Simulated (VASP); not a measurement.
# Li8Ga7Br24 (a cell with a defect) in VASP: single point with PBEsol

Aim: the single point of Li8Ga7Br24 (a cell with a defect) with PBEsol.

Everything below comes from runs of VASP 6.6.1. Logs are shortened: lines on timing, memory, paths and dates and some standing lists are left out, and cuts for length are marked.

### Step 1. The cell of the first run

The cell holds a defect, 39 atoms: a = 12.987 Å, b = 9.956 Å, c = 12.179 Å, α = 71.04°, β = 49.51°, γ = 62.49°.

### Step 2. Single point, PBEsol, collinear spin

File INCAR:

```
SYSTEM = Li8Ga7Br24
PREC     = Accurate       ! precision mode
ENCUT    = 520            ! plane-wave cutoff, eV
EDIFF    = 1E-7           ! SCF threshold, eV
ISMEAR   = -1             ! smearing method
SIGMA    = 0.01           ! smearing width, eV
LREAL    = Auto         
LASPH    = .True.         ! aspherical terms in the spheres
NELM     = 150            ! most SCF steps
ALGO     = Normal         ! electronic algorithm
ISIF     = 2              ! what is computed and relaxed
LWAVE    = .False.        ! write WAVECAR
LCHARG   = .True.         ! write CHGCAR
ISPIN    = 2              ! spin polarisation
MAGMOM   = 0 0 0 0 0 0 0 0 0 0 0 0 0 0 0 0 0 0 0.37 0 0 0.01 0.01 0 0 0 0.01 0.01 0 0 0 0 0.37 0 0 0 0 0 0 ! initial moments
LORBIT   = 11             ! projections on sites
NUPDOWN  = 1.0            ! fixed moment
GGA      = PS             ! functional
LELF     = .True.         ! ELF
LVHAR    = .True.       
NBANDS   = 170            ! bands
```

File KPOINTS:

```
Automatic mesh
0
Gamma
  1 1 1
  0 0 0
```

File POSCAR:

```
Li8Ga7Br24
1.0
   -0.4790707600     10.2863337600      7.9129597200
    6.0407723800      0.0000000000      7.9142655000
    6.5198431400     10.2863337600      0.0013057800
Li Ga Br
8 7 24
Direct
   -0.0169993443      0.5003288013      0.5044427451
    0.4842038875     -0.0437666539      0.0250799037
   -0.0135731171      0.0120175149      0.5021845575
    0.5395265943      0.5000769823     -0.0024759098
    0.2461121734      0.2371534866      0.7676047885
    0.7257658664      0.7154976136      0.2664962369
    0.2483060453      0.7503653620      0.7639678318
    0.7532324909      0.2880103033      0.2104286247
    0.3619098978      0.6485651709      0.3883564589
    0.8788227565      0.0862040442      0.8716828842
    0.4417239255      0.3068568532      0.8281777705
    0.9222986702      0.8261435118      0.3087497756
    0.1213433621      0.9122201646      0.1156707899
    0.6348810916      0.3987091701      0.6290361808
    0.0741816110      0.1772632092      0.6762658170
    0.3926420953      0.2776743603      0.0571909660
    0.8909079913      0.7935896388      0.5326556882
    0.1166762994      0.2061571821      0.4480367893
    0.6632389505      0.6777895520      0.9473500191
    0.2179087884      0.4666538294      0.8593485540
    0.6931496470      0.9759738986      0.3579265683
    0.3311341897      0.7451871697      0.9235188810
    0.8269256029      0.2492647102      0.4192461149
    0.4856677348      0.4063606398      0.4413891599
    0.9597455361      0.8485152880      0.9759095536
    0.2025269980      0.9936961409      0.2047723774
    0.7380421601      0.4526624596      0.7122919885
    0.0381743012      0.1526143923      0.0124421347
    0.5457322278      0.6504166160      0.5478458713
    0.3085817598      0.5831412330      0.2648949449
    0.7743589585      0.0335812184      0.7910921259
    0.3024617250      0.0205023583      0.6337285515
    0.8032926403      0.5386142056      0.0870995515
    0.4660640504      0.0661863742      0.7945348100
    0.9564742360      0.5759602975      0.2842077226
    0.0614379819      0.4200015385      0.6889720987
    0.4637524759      0.8404593263      0.2865061231
    0.1440626812      0.7625852538      0.6062839917
    0.6757482945      0.2452862451      0.0749280313
```

Potentials or basis: VASP PAW PBE potentials, release 64 (Li_sv, Ga_d, Br).

Launch:

```
$ cat potpaw_PBE.64/Li_sv/POTCAR potpaw_PBE.64/Ga_d/POTCAR potpaw_PBE.64/Br/POTCAR > POTCAR
$ mpirun -np 1 vasp_gam > vasp.out
```

OUTCAR:

```text
SYSTEM = Li8Ga7Br24
   PREC = Accurate
   ENCUT = 520
   EDIFF = 1E-7
   ISMEAR = -1
   LREAL = Auto
   LASPH = .True.
   NELM = 150
   ISIF = 2
   ISPIN = 2
   LORBIT = 11
   NUPDOWN = 1.0
   GGA = PS

 ion  position               nearest neighbor table
   1  0.983  0.500  0.504-  27 2.63  17 2.64  18 2.67
   2  0.484  0.956  0.025-  19 2.62  26 2.68
   3  0.986  0.012  0.502-
   4  0.540  0.500  0.998-  19 2.60  39 2.63  30 2.66  27 2.69
   5  0.246  0.237  0.768-  28 2.63  20 2.64  32 2.67
   6  0.726  0.715  0.266-  33 2.63  29 2.68
   7  0.248  0.750  0.764-
   8  0.753  0.288  0.210-  33 2.59  39 2.63  24 2.66  28 2.69
   9  0.362  0.649  0.388-  30 2.36  24 2.36  38 2.36  37 2.37
  10  0.879  0.086  0.872-  31 2.41  25 2.41  39 2.41  15 2.41
  11  0.442  0.307  0.828-  16 2.37  34 2.40  14 2.41  20 2.41
  12  0.922  0.826  0.309-  21 2.37  35 2.40  13 2.41  17 2.41
  13  0.121  0.912  0.116-  22 2.39  12 2.41  26 2.41  28 2.43
  14  0.635  0.399  0.629-  23 2.39  11 2.41  29 2.41  27 2.43
  15  0.074  0.177  0.676-  36 2.39  18 2.40  32 2.40  10 2.41
  16  0.393  0.278  0.057-  11 2.37
  17  0.891  0.794  0.533-  12 2.41   1 2.64
  18  0.117  0.206  0.448-  15 2.40   1 2.67
  19  0.663  0.678  0.947-   4 2.60   2 2.62
  20  0.218  0.467  0.859-  11 2.41   5 2.64
  21  0.693  0.976  0.358-  12 2.37
  22  0.331  0.745  0.924-  13 2.39
  23  0.827  0.249  0.419-  14 2.39
  24  0.486  0.406  0.441-   9 2.36   8 2.66
  25  0.960  0.849  0.976-  10 2.41
  26  0.203  0.994  0.205-  13 2.41   2 2.68
  27  0.738  0.453  0.712-  14 2.43   1 2.63   4 2.69
  28  0.038  0.153  0.012-  13 2.43   5 2.63   8 2.69
  29  0.546  0.650  0.548-  14 2.41   6 2.68
  30  0.309  0.583  0.265-   9 2.36   4 2.66
  31  0.774  0.034  0.791-  10 2.41
  32  0.302  0.021  0.634-  15 2.40   5 2.67
  33  0.803  0.539  0.087-   8 2.59   6 2.63
  34  0.466  0.066  0.795-  11 2.40
  35  0.956  0.576  0.284-  12 2.40
  36  0.061  0.420  0.689-  15 2.39
  37  0.464  0.840  0.287-   9 2.37
  38  0.144  0.763  0.606-   9 2.36
  39  0.676  0.245  0.075-  10 2.41   4 2.63   8 2.63

  LATTYP: Found a base centered monoclinic cell.
 ALAT       =    13.0396865415
 B/A-ratio  =     1.5776964772
 C/A-ratio  =     0.7635329767
 COS(beta)  =    -0.6068920563

  Lattice vectors:

 A1 = (  -6.5198431400,  10.2863337600,  -0.0013057800)
 A2 = (  -6.5198431400, -10.2863337600,  -0.0013057800)
 A3 = (   6.0407723800,   0.0000000000,   7.9142655000)

Analysis of symmetry for initial positions (statically):
=====================================================================
 Subroutine PRICEL returns:
 Original cell was already a primitive cell.

 Routine SETGRP: Setting up the symmetry group for a
 base centered monoclinic supercell.

 Subroutine GETGRP returns: Found  1 space group operations
 (whereof  1 operations were pure point group operations)
 out of a pool of  4 trial point group operations.

The static configuration has the point symmetry C_1 .

Analysis of symmetry for dynamics (positions and initial velocities):
=====================================================================
 Subroutine PRICEL returns:
 Original cell was already a primitive cell.

 Routine SETGRP: Setting up the symmetry group for a
 base centered monoclinic supercell.

 Subroutine GETGRP returns: Found  1 space group operations
 (whereof  1 operations were pure point group operations)
 out of a pool of  4 trial point group operations.

The dynamic configuration has the point symmetry C_1 .

Analysis of structural, dynamic, and magnetic symmetry:
=====================================================================
 Subroutine PRICEL returns:
 Original cell was already a primitive cell.

 Routine SETGRP: Setting up the symmetry group for a
 base centered monoclinic supercell.

 Subroutine GETGRP returns: Found  1 space group operations
 (whereof  1 operations were pure point group operations)
 out of a pool of  4 trial point group operations.

The overall configuration has the point symmetry C_1 .

 Subroutine INISYM returns: Found  1 space group operations
 (whereof  1 operations are pure point group operations),
 and found     1 'primitive' translations

----------------------------------------------------------------------------------------

                                     Primitive cell
[... 131 lines left out ...]
 SYSTEM =  Li8Ga7Br24
   PREC   = accura    normal or accurate (medium, high low for compatibility)
   ISTART =      0    job   : 0-new  1-cont  2-samecut
   ICHARG =      2    charge: 1-file 2-atom 10-const
   ISPIN  =      2    spin polarized calculation?
   LNONCOLLINEAR =      F non collinear calculations
   LSORBIT =      F    spin-orbit coupling
   LASPH  =      T    aspherical Exc in radial PAW
   ENCUT  =  520.0 eV  38.22 Ry    6.18 a.u.  24.15 18.51 22.64*2*pi/ulx,y,z
   NELM   =    150;   NELMIN=  2; NELMDL= -5     # of ELM steps
   EDIFF  = 0.1E-06   stopping-criterion for ELM
   LREAL  =      T    real-space projection
   EDIFFG = 0.1E-05   stopping-criterion for IOM
   NSW    =      0    number of steps for IOM
   IBRION =     -1    ionic relax: 0-MD 1-quasi-New 2-CG
   NFREE  =      0    steps in history (QN), initial steepest desc. (CG)
   ISIF   =      2    stress and relaxation
   ISYM   =      2    0-nonsym 1-usesym 2-fastsym
   POTIM  = 0.5000    time-step for ionic-motion
   TEBEG  =    0.0;   TEEND  =   0.0 temperature during run
   PSTRESS=    0.0 pullay stress
   NELECT =     283.0000    total number of electrons
   NUPDOWN=       1.0000    fix difference up-down
   EMIN   =  10.00;   EMAX   =-10.00  energy-range for DOS
   EFERMI =   0.00;   METHOD = LEGACY
   ISMEAR =    -1;   SIGMA  =   0.01  broadening in eV -4-tet -1-fermi 0-gaus
   EFERMI_NEDOS =   21; number of points for ismear=-14 and -15
   IALGO  =     38    algorithm
   IMIX   =      4    mixing-type and parameters
     AMIX     =   0.40;   BMIX     =  1.00
     AMIX_MAG =   1.60;   BMIX_MAG =  1.00
  volume/ion in A,a.u.               =      27.21       183.66
  Fermi-wavevector in a.u.,A,eV,Ry     =   1.053690  1.991186 15.106049  1.110263
  Thomas-Fermi vector in A             =   2.188822
   LORBIT       =     11    0 simple, 1 ext, 2 COOP (PROOUT), +10 PAW based schemes
   GGA     = PS    functional components
   LHFCALC =     F    Hartree Fock is set to
   AEXX    =    0.0000 exact exchange contribution
   IVDW    =     0    specifies the selected vdW correction
   LEPSILON=     F    determine dielectric tensor
   LRPA    =     F    only Hartree local field effects (RPA)
 spin polarized calculation
  energy-cutoff  :      520.00
  volume of cell :     1061.38
 maximum number of plane-waves:     14319
 NGX is ok and might be reduce to    98
   NGX = 49   NGY = 37   NGZ = 45

 number of electron     282.9999986 magnetization       0.9999995

 Free energy of the ion-electron system (eV)
  ---------------------------------------------------
  ext. energy  EPLUGINS =         0.00000000
  ---------------------------------------------------
  free energy    TOTEN  =      -124.17585896 eV

  energy without entropy =     -124.17585896  energy(sigma->0) =     -124.17585896

 E-fermi :   0.5576     XC(G=0):  -8.2984

 val. band max:        0.1988633451   @ k =   0.0000   0.0000   0.0000
 cond. band min:       0.8957866064   @ k =   0.0000   0.0000   0.0000
 fundamental gap:      0.6969232613
 Fermi energy:         0.5575598003

 spin component 1

 k-point     1 :       0.0000    0.0000    0.0000
  band No.  band energies     occupation
      1     -44.2509      1.00000
      2     -44.2465      1.00000
      3     -44.2011      1.00000
      4     -44.2004      1.00000
      5     -44.1408      1.00000
      6     -44.1399      1.00000
[... 145 lines left out ...]
    152       5.1978      0.00000
    153       5.2706      0.00000
 Fermi energy:         0.5575598003

 spin component 2

 k-point     1 :       0.0000    0.0000    0.0000
  band No.  band energies     occupation
      1     -44.2507      1.00000
      2     -44.2462      1.00000
      3     -44.2011      1.00000
      4     -44.2003      1.00000
      5     -44.1407      1.00000
      6     -44.1398      1.00000
[... 145 lines left out ...]
    152       5.2006      0.00000
    153       5.2745      0.00000
 [bands above 153 left out]

------------------------ aborting loop because EDIFF is reached ----------------------------------------

  FORCE on cell =-STRESS in cart. coord.  units (eV):
  Direction    XX          YY          ZZ          XY          YZ          ZX
  --------------------------------------------------------------------------------------
  -------------------------------------------------------------------------------------
  Total        0.7614515     -0.7305799     -1.4108817     -0.0163840     -0.0161297     -2.1376935
  in kB        1.1494256     -1.1028243     -2.1297529     -0.0247320     -0.0243482     -3.2268892
  external PRESSURE =      -0.6943839 kB  Pullay stress =       0.0000000 kB

 VOLUME and BASIS-vectors are now :
 -----------------------------------------------------------------------------
  energy-cutoff  :      520.00
  volume of cell :     1061.38
      direct lattice vectors                 reciprocal lattice vectors
    -0.479070760 10.286333760  7.912959720    -0.076700687  0.048608184  0.058543827
     6.040772380  0.000000000  7.914265500     0.076675377 -0.048608184  0.067829605
     6.519843140 10.286333760  0.001305780     0.076700687  0.048608184 -0.058543827

 POSITION                                       TOTAL-FORCE (eV/Angst)
 -----------------------------------------------------------------------------------
      5.84033     15.30034     11.73884        -0.003721     -0.002279     -0.000616
      5.70794      5.23866     11.39940         0.008319      0.007772      0.002875
      2.87419     15.31235      7.90132        -0.000063      0.001789      0.000293
      9.26608     15.81062      8.22830        -0.003658     -0.002832      0.008576
      6.31935     10.42743      3.82537        -0.003977      0.002006     -0.002769
      5.71198     10.20674     11.40594         0.008496     -0.007872      0.003548
[... 31 lines left out ...]
      8.49046      7.71832      7.17606        -0.003700     -0.001035      0.000616
      1.64651      7.72171      7.28853        -0.000127     -0.002840     -0.008222
 -----------------------------------------------------------------------------------
    total drift:                                0.029423     -0.001295      0.031506

  FREE ENERGIE OF THE ION-ELECTRON SYSTEM (eV)
  ---------------------------------------------------
  free  energy   TOTEN  =      -124.1758589615 eV

  energy  without entropy=     -124.1758589615  energy(sigma->0) =     -124.17585896

 total charge

# of ion       s       p       d       tot
------------------------------------------
    1        2.006   0.036   0.000   2.042
    2        2.004   0.031   0.000   2.035
    3        2.004   0.032   0.000   2.035
    4        2.006   0.036   0.000   2.042
    5        2.006   0.036   0.000   2.042
    6        2.004   0.031   0.000   2.035
[... 31 lines left out ...]
   38        1.608   3.223   0.017   4.848
   39        1.602   3.251   0.014   4.868
--------------------------------------------------
tot         60.706  82.759  70.561 214.026

 magnetization (x)

# of ion       s       p       d       tot
------------------------------------------
    1        0.000   0.000   0.000   0.000
    2        0.000   0.000   0.000   0.000
    3        0.000   0.000   0.000   0.000
    4       -0.000  -0.000   0.000  -0.000
    5        0.000   0.000   0.000   0.000
    6        0.000   0.000   0.000   0.000
[... 31 lines left out ...]
   38        0.000   0.000  -0.000   0.000
   39       -0.000   0.000  -0.000   0.000
--------------------------------------------------
tot          0.031   0.690   0.005   0.726
```

Wall time 15 min (1 thread of Intel Xeon Platinum 8488C (Sapphire Rapids), shared host); peak memory 1.8 GiB.

What came out:

* Free energy: -124.1759 eV
* Largest force: 0.037 eV/Å
* Net moment: 1.00 μB per cell
* Site moments: Li +0.00, -0.00 (each value once); Ga -0.00, +0.00 (each value once); Br -0.00, +0.00, +0.34, +0.01 (each value once) μB
* Valence electrons inside the program's atomic spheres: Li 2.04; Ga 11.58, 11.60, 11.63, 11.61 (each value once); Br 4.85, 4.86, 4.78, 4.87 (each value once)

Forces in eV/Å, atoms in the order of the input:
```
Li  -0.004 -0.002 -0.001
Li   0.008  0.008  0.003
Li   0.000  0.002  0.000
Li  -0.004 -0.003  0.009
Li  -0.004  0.002 -0.003
Li   0.008 -0.008  0.004
Li  -0.001  0.000  0.000
Li  -0.004  0.003  0.008
Ga  -0.002  0.000 -0.016
Ga  -0.015  0.000  0.033
Ga  -0.014 -0.002  0.008
Ga  -0.015  0.004  0.007
Ga   0.008  0.000 -0.020
Ga   0.007 -0.002 -0.022
Ga   0.021  0.000 -0.020
Br   0.007  0.010  0.000
Br   0.007 -0.001  0.004
Br  -0.009 -0.008  0.009
Br  -0.003 -0.004 -0.003
Br   0.013  0.001  0.007
Br  -0.001 -0.010 -0.006
Br  -0.018 -0.003  0.001
Br  -0.016  0.003  0.003
Br   0.001 -0.010 -0.007
Br   0.002  0.007 -0.008
Br   0.013  0.002 -0.002
Br   0.007  0.002  0.003
Br   0.005 -0.006  0.007
Br   0.015  0.001  0.002
Br  -0.002  0.014 -0.008
Br   0.005 -0.003 -0.011
Br  -0.006  0.007  0.002
Br  -0.002  0.001 -0.001
Br   0.000 -0.010  0.000
Br   0.000  0.009  0.001
Br  -0.002 -0.003 -0.003
Br   0.000  0.004  0.026
Br  -0.004 -0.001  0.001
Br   0.000 -0.003 -0.008
```

Caveat: the k points lie up to 0.71 Å⁻¹ apart; the cutoff is under 1.25 times the usual one of these potentials, so pressure, stress and relaxed cells hold a basis-set (Pulay) error; the PAW data sets were made with another functional, which shifts forces and pressure a little; the total moment is fixed, so each spin has its own Fermi level and the state may be an excited one.
